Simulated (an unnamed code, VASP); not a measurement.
# SnS2 (Berndtite-2T): VASP beside the unnamed code

One calculation is typed for both programs; each brings its own data sets. How far apart do they land? The cell is taken from a series of runs on this material, whose earlier steps may have relaxed, scaled, displaced or heated it; both programs get it as it stands.

Main program and level: unnamed code; plane waves, with VASP 6.6.1 beside it; PBE with D3(BJ).

In doubt: the program warns that the response may not be converged on this k-mesh, which bears on the force constants and all frequencies.

## (1) The starting structure

Symmetry: P-3m1, No. 164, trigonal system. Conventional cell: a = 3.681 Å, b = 3.681 Å, c = 5.632 Å, α = 90.00°, β = 90.00°, γ = 120.00°. Nearest to S lie 3 Sn at 2.58 Å. Sn has 6 S at 2.58 Å nearest. Farther neighbours and most contacts between anions are not listed.

## (2) the unnamed code: zone-centre phonons, PBE with D3(BJ)

The unnamed code runs on its PAW soft_1 files.

Second derivatives magnify differences that forces hide, and they need a tight electronic threshold.

File input.yaml:

```yaml
crystal:
  lattice:
    - [3.6809319656, 0.0, 0.0]
    - [-1.8404659828, 3.1877805918, 0.0]
    - [0.0, 0.0, 5.6324493965]
  atoms:
    - { symbol: S, position: [0.3333333329, 0.6666666671, 0.2607881459] }
    - { symbol: S, position: [0.6666666671, 0.3333333329, 0.7392118541] }
    - { symbol: Sn, position: [0.0, 0.0, 0.0] }
kpoints:
  mp_grid: { grid: [12, 12, 8] }
hamiltonian:
  xc: pbe
  dispersion: d3bj
  pseudopotentials: { kind: paw, paw: { folder: soft_1 } }
scf:
  occupations: { method: fixed }
output:
  eigenvalues: true
phonons:
  method: dfpt
  dielectric: true
  rigid_motions: translations
```

Launch:

```sh
$ dft run input.yaml --threads 4 --pin off --max-ram 10240MiB --backend cpu --events-out ev --progress --plain --runs-dir out
```

Numbers of over 12 decimals in the logs are rounded to 6 here.

What it wrote:

```text
Engine: dft, aarch64-unknown-linux-gnu
Pseudopotentials: kind: paw
Pseudopotential: S, paw, valence charge 6, recommended cutoff 420 eV (normal), soft_1/S.paw
Pseudopotential: Sn, paw, valence charge 14, recommended cutoff 420 eV (normal), soft_1/Sn.paw
Functional definition: PBE
  parameter kappa = 0.804
  parameter beta = 0.066725
  exchange = pbe_x(kappa = kappa, mu = beta*pi^2/3)
  correlation = pbe_c(beta = beta)
Crystal: 3 atoms, lattice volume = 66.091 Å³
Basis set: ecut = 420 eV, 1303 PW (Γ), exchange–correlation on 50×50×80 points (8 copies of the dense FFT grid, shifted against one another)
Bands: 17, of which v1, the nominal top of the filled ones, is band 13 counted from 1 (12 counted from 0)
Symmetry: 12 space group operations
k-points: 320 of 1152 (irreducible under 2 space group operations, time reversal used)
Non-local potential: S, projectors of the file, l = 0: 2, l = 1: 2, l = 2: 1
Non-local potential: Sn, projectors of the file, l = 0: 2, l = 1: 2, l = 2: 2, l = 3: 1
PAW form: soft (Blöchl's): semilocal exchange-correlation on the pseudo side does not see the compensation charge
PAW one-centre angular grid: S, 110 points (default); XC on 64 Gauss nodes
PAW one-centre angular grid: Sn, 590 points (default); XC on 64 Gauss nodes
Initial density: superposition of atomic densities (chi_scale 0.1, normalization cell, long waves kept (reshape's long-wave potential 0.06 eV rms))
Initial wavefunctions: pseudopotential atomic-orbital guess
Functional: x = pbe(κ = 0.804, μ = 0.219515), c = pbe(β = 0.066725)
SCF iter   1: F=—  HF=-7830.662985 eV  |F-HF|=—  |Δ(HF+E_count)|=         —  Δρ=3.25e-2  dr2=7.83e-1  ethr=3.10e-3  ⟨swp⟩=5.0  Hψ=26755  notcnv=0  defer=598
preconditioner: auto → Resta (q_TF=auto, 2.335 Å⁻¹)  ε∞=3.1  [insulator: Δε(μ)=1.188 eV  Ē_g=16.165 eV  n_scr=22 (ndim 8)  ℏωp=23.3 eV  f_vac=0.000  ε∞_Penn≈3.1]
SCF iter   2: F=—  HF=-7830.491559 eV  |F-HF|=—  |Δ(HF+E_count)|=   1.71e-1  Δρ=1.70e-2  dr2=1.81e-1  ethr=3.01e-3  ⟨swp⟩=2.0  Hψ=8484  notcnv=0  defer=545
SCF iter   3: F=—  HF=-7830.469727 eV  |F-HF|=—  |Δ(HF+E_count)|=   2.18e-2  Δρ=3.07e-3  dr2=5.07e-3  ethr=6.97e-4  ⟨swp⟩=2.0  Hψ=7687  notcnv=0  defer=634
SCF iter   4: F=—  HF=-7830.472029 eV  |F-HF|=—  |Δ(HF+E_count)|=   2.30e-3  Δρ=8.42e-4  dr2=9.68e-4  ethr=1.95e-5  ⟨swp⟩=3.1  Hψ=10370  notcnv=0  defer=635
SCF iter   5: F=—  HF=-7830.471806 eV  |F-HF|=—  |Δ(HF+E_count)|=   2.23e-4  Δρ=2.69e-4  dr2=6.83e-5  ethr=3.72e-6  ⟨swp⟩=2.6  Hψ=9187  notcnv=0  defer=635
SCF iter   6: F=—  HF=-7830.471875 eV  |F-HF|=—  |Δ(HF+E_count)|=   6.89e-5  Δρ=1.17e-4  dr2=1.60e-5  ethr=2.63e-7  ⟨swp⟩=3.0  Hψ=12354  notcnv=0  defer=635
SCF iter   7: F=—  HF=-7830.471873 eV  |F-HF|=—  |Δ(HF+E_count)|=   1.78e-6  Δρ=1.96e-5  dr2=4.99e-7  ethr=6.15e-8  ⟨swp⟩=2.1  Hψ=7626  notcnv=0  defer=147
SCF iter   8: F=—  HF=-7830.471872 eV  |F-HF|=—  |Δ(HF+E_count)|=   5.91e-7  Δρ=3.95e-6  dr2=2.08e-8  ethr=1.92e-9  ⟨swp⟩=2.8  Hψ=9160  notcnv=0  defer=12
SCF iter   9: F=—  HF=-7830.471872 eV  |F-HF|=—  |Δ(HF+E_count)|=   1.18e-8  Δρ=1.01e-6  dr2=1.23e-9  ethr=8.01e-11  ⟨swp⟩=2.2  Hψ=9584  notcnv=0  defer=12
SCF iter  10: F=-7830.471872 eV  HF=-7830.471872 eV  |F-HF|=1.16e-10  |Δ(HF+E_count)|=   2.17e-9  Δρ=2.62e-7  dr2=7.55e-11  ethr=1.00e-12  ⟨swp⟩=11.0  Hψ=40902  notcnv=0
SCF 1 converged in 10 iterations: F = -7830.471872 eV  dr2 = 7.55e-11
  greatest PAW one-centre occupation: 0.993 electrons in one spin orbital (limit 2), on the Sn atom at site 2 (counted from 0), in its partial waves of l = 2
DFPT response loops at Γ: preconditioner auto → Resta (q_TF=auto, 2.335 Å⁻¹)  ε∞=7.5 (no band partly filled); β = 1.00, the filter's whole step (`scf.mixing.beta` (0.50) is not read by the response loops at its default; to damp them type it under 1.00, their step now; it binds the ground state too); Broyden in place of MSR1
── the response to a field inside a basis, on 12×12×8 k-points: an SCF that follows is theirs, and a resumed run solves both again ──
Bands: 14, of which v1, the nominal top of the filled ones, is band 13 counted from 1 (12 counted from 0)
k-points: 312 of 1152 (irreducible under 4 space group operations)
Initial density: handed on by an earlier stage of this run
Initial wavefunctions: pseudopotential atomic-orbital guess (no wavefunctions were taken with the density)
Eigensolver: Dense (312 Hₖ)
SCF iter   1: F=—  HF=-7830.462955 eV  |F-HF|=—  |Δ(HF+E_count)|=         —  Δρ=1.02e-4  dr2=1.13e-6  ethr=1.00e-1
preconditioner: auto → Resta (q_TF=auto, 2.335 Å⁻¹)  ε∞=4.0  [insulator: Δε(μ)=1.077 eV  Ē_g=13.393 eV  n_scr=22 (ndim 8)  ℏωp=23.3 eV  f_vac=0.014  ε∞_Penn≈4.0]
SCF iter   2: F=—  HF=-7830.462958 eV  |F-HF|=—  |Δ(HF+E_count)|=   2.73e-6  Δρ=5.44e-5  dr2=3.64e-7  ethr=4.36e-9
SCF iter   3: F=-7830.462959 eV  HF=-7830.462959 eV  |F-HF|=7.14e-9  |Δ(HF+E_count)|=   1.13e-6  Δρ=6.24e-6  dr2=1.40e-8  ethr=1.40e-9
SCF 1 converged in 3 iterations: F = -7830.462959 eV  dr2 = 1.40e-8
DFPT response loops at Γ: mixed as the last ones told, above
WARN: field response: ε∞ stands inside a basis, on 12×12×8 points; the force constants stand on the 12×12×8 k-mesh, whose period is 13.08 times the interband length at k = (0.0000, 0.0000, 0.0000), direct gap 1.440 eV, under 14: take them and everything formed from them as unconverged, and compare with a denser kpoints.mp_grid
SCF converged after 10 iterations
Free energy (F): -7830.471872 eV
Harris-Foulkes:  -7830.471872 eV  (|F-HF|=1.16e-10)
Internal energy: -7830.471872 eV  (E = F + TS)
E sigma→0 (E₀):  -7830.471872 eV
Fermi energy:    7.241608 eV
--- Per-component energies (eV) ---
  E_band       = -107.782661
  E_kinetic    = 379.423582
  E_local      = -1632.680683  (includes V_loc(G=0)·N_el)
  E_nonlocal   = 214.497572
  E_hartree    = 760.938244
  E_xc         = -302.594428
  E_vxc        = -244.465988  (∫ρ·V_xc dr)
  E_paw        = -5589.082841  (= ΣΔE_a)
  E_vpaw       = -346.434010  (= ΣTr[D̂ρ^β])
  E_aug_tail   = 0.000293  (compensation charges beyond the density's cutoff)
  E_ewald      = -1659.961905
  E_disp       = -1.011707  (pairwise vdW)
  E_smearing   = -0.000000  (= −TS)
  E_closure    = 0.000000  (closes the sum)
  Σ components = -7830.471872   (vs F -7830.471872, Δ=0.00e0)
--- Band table (eV; the first three rows and the last of 320) ---
  k-point 0: bands = [... 9 lower, 6.2697, 6.4556, 6.4556, 7.2409, 8.6809, 10.4740, 12.3328, 12.3328]
  k-point 1: bands = [... 9 lower, 6.2321, 6.5053, 6.5053, 6.8202, 9.0038, 10.4929, 12.2694, 12.2694]
  k-point 2: bands = [... 9 lower, 6.1751, 6.1751, 6.5919, 6.5919, 9.5086, 10.5359, 12.1241, 12.1241]
  k-point 319: bands = [... 9 lower, 3.3405, 4.1171, 6.5611, 6.6170, 9.7582, 12.2305, 12.8131, 13.5730]
--- Phonons (Γ-DFPT): 4 representative perturbations + reference, on 320 of 1152 k-points (Σ response iterations 12) ---
  k mesh reduced under 2 symmetry operations, with k and −k counted as one. Each operation leaves every solved perturbation unchanged. A smaller set is not considered because the run solves the response to a homogeneous field
  ASR residual: 3.830e-5 → 0.000e0 eV/Å²; symmetrization residual: 8.309e-6 eV/Å²
  pairwise dispersion correction: d3bj (s6 = 1.0, s8 = 0.7875, a1 = 0.4289, a2_bohr = 4.4407), with the weights of each atom's references fixed at the reference crystal's, and the forces and stress that the weights' published response gives there kept as a pressure on the atom's counted neighbours (hamiltonian.dispersion)
  ASR residual per site (eV/Å²): 3.83e-5 3.83e-5 1.12e-5
  Γ frequencies (cm⁻¹): 0.00 0.00 0.00 202.11 202.11 215.43 215.43 307.80 329.54
  ε∞ (high-frequency dielectric tensor):
        9.224676    -0.000000     0.000000
        0.000000     9.224676     0.000000
        0.000000     0.000000     7.881646
  ε⁰ (static dielectric tensor: ions relaxed, cell fixed):
       20.160475     0.000000     0.000000
        0.000000    20.160475    -0.000000
        0.000000    -0.000000     8.650969
  ε⁰ − ε∞ (ionic part):
       10.935799     0.000000     0.000000
        0.000000    10.935799    -0.000000
        0.000000    -0.000000     0.769323
  softest optical mode at Γ: 202.11 cm⁻¹; the repairs (sum rule, projections) moved no ω² at Γ by more than (0.98 cm⁻¹)²
  Born effective charges Z* (e; rows j = field, columns β = displacement):
    site 0:
        -2.49892   -0.00000   -0.00000
        -0.00000   -2.49892    0.00000
        -0.00000    0.00000   -1.08070
    site 1:
        -2.49892   -0.00000   -0.00000
         0.00000   -2.49892    0.00000
        -0.00000    0.00000   -1.08070
    site 2:
         4.99784    0.00000    0.00000
         0.00000    4.99784   -0.00000
         0.00000   -0.00000    2.16139
  Z* charge neutrality: 3.521e-3 e pre-enforcement
  solved inside a basis spanned on kpoints, on 12×12×8 k-points, its susceptibility summed on 20×20×12: ε∞ is read to err by 3.5e-2, Z* by 2.6e-2 e (field_mesh: kpoints solves on kpoints); Z* is corrected for what the basis lacks
  optical modes at Γ without the LO–TO term, one row a degenerate level:
      ω (cm⁻¹)  modes    IR ((D/Å)²/amu)
        202.11      2            27.6837
        215.43      2             0.0000
        307.80      1             0.0000
        329.54      1             2.5888
  optical modes at Γ + LO–TO along q̂ = [1.0000, 0.0000, 0.0000]:
      ω (cm⁻¹)  modes    IR ((D/Å)²/amu)
        202.11      1            13.8419
        215.43      2             0.0000
[...]
optical modes at Γ + LO–TO along q̂ = [0.0000, 1.0000, 0.0000]:
      ω (cm⁻¹)  modes    IR ((D/Å)²/amu)
[...]
215.43      2             0.0000
        298.78      1            13.8419
        307.80      1             0.0000
        329.54      1             2.5888
  optical modes at Γ + LO–TO along q̂ = [0.0000, 0.0000, 1.0000]:
      ω (cm⁻¹)  modes    IR ((D/Å)²/amu)
        202.11      2            27.6837
        215.43      2             0.0000
        307.80      1             0.0000
        345.24      1             2.5888
```

Wall time 2.1 min (4 threads of Arm Neoverse V2, shared host); peak memory 1.6 GiB.

[end of part 1 of 2]

[Lines on the potential files, build, host, timing and source positions are cut from VASP's logs without a mark.]

[Logs are printed without paths, hosts, clocks, repeated set-up lines and the standing remarks that a program may print on its own settings, such as how far it seeks lower states.]

[Hosts, paths, dates, database ids (printed as entryN), source tags and the programs' standing remarks are cut or masked in the printed files.]

[VASP runs that did not converge can be left out without a line of their own.]
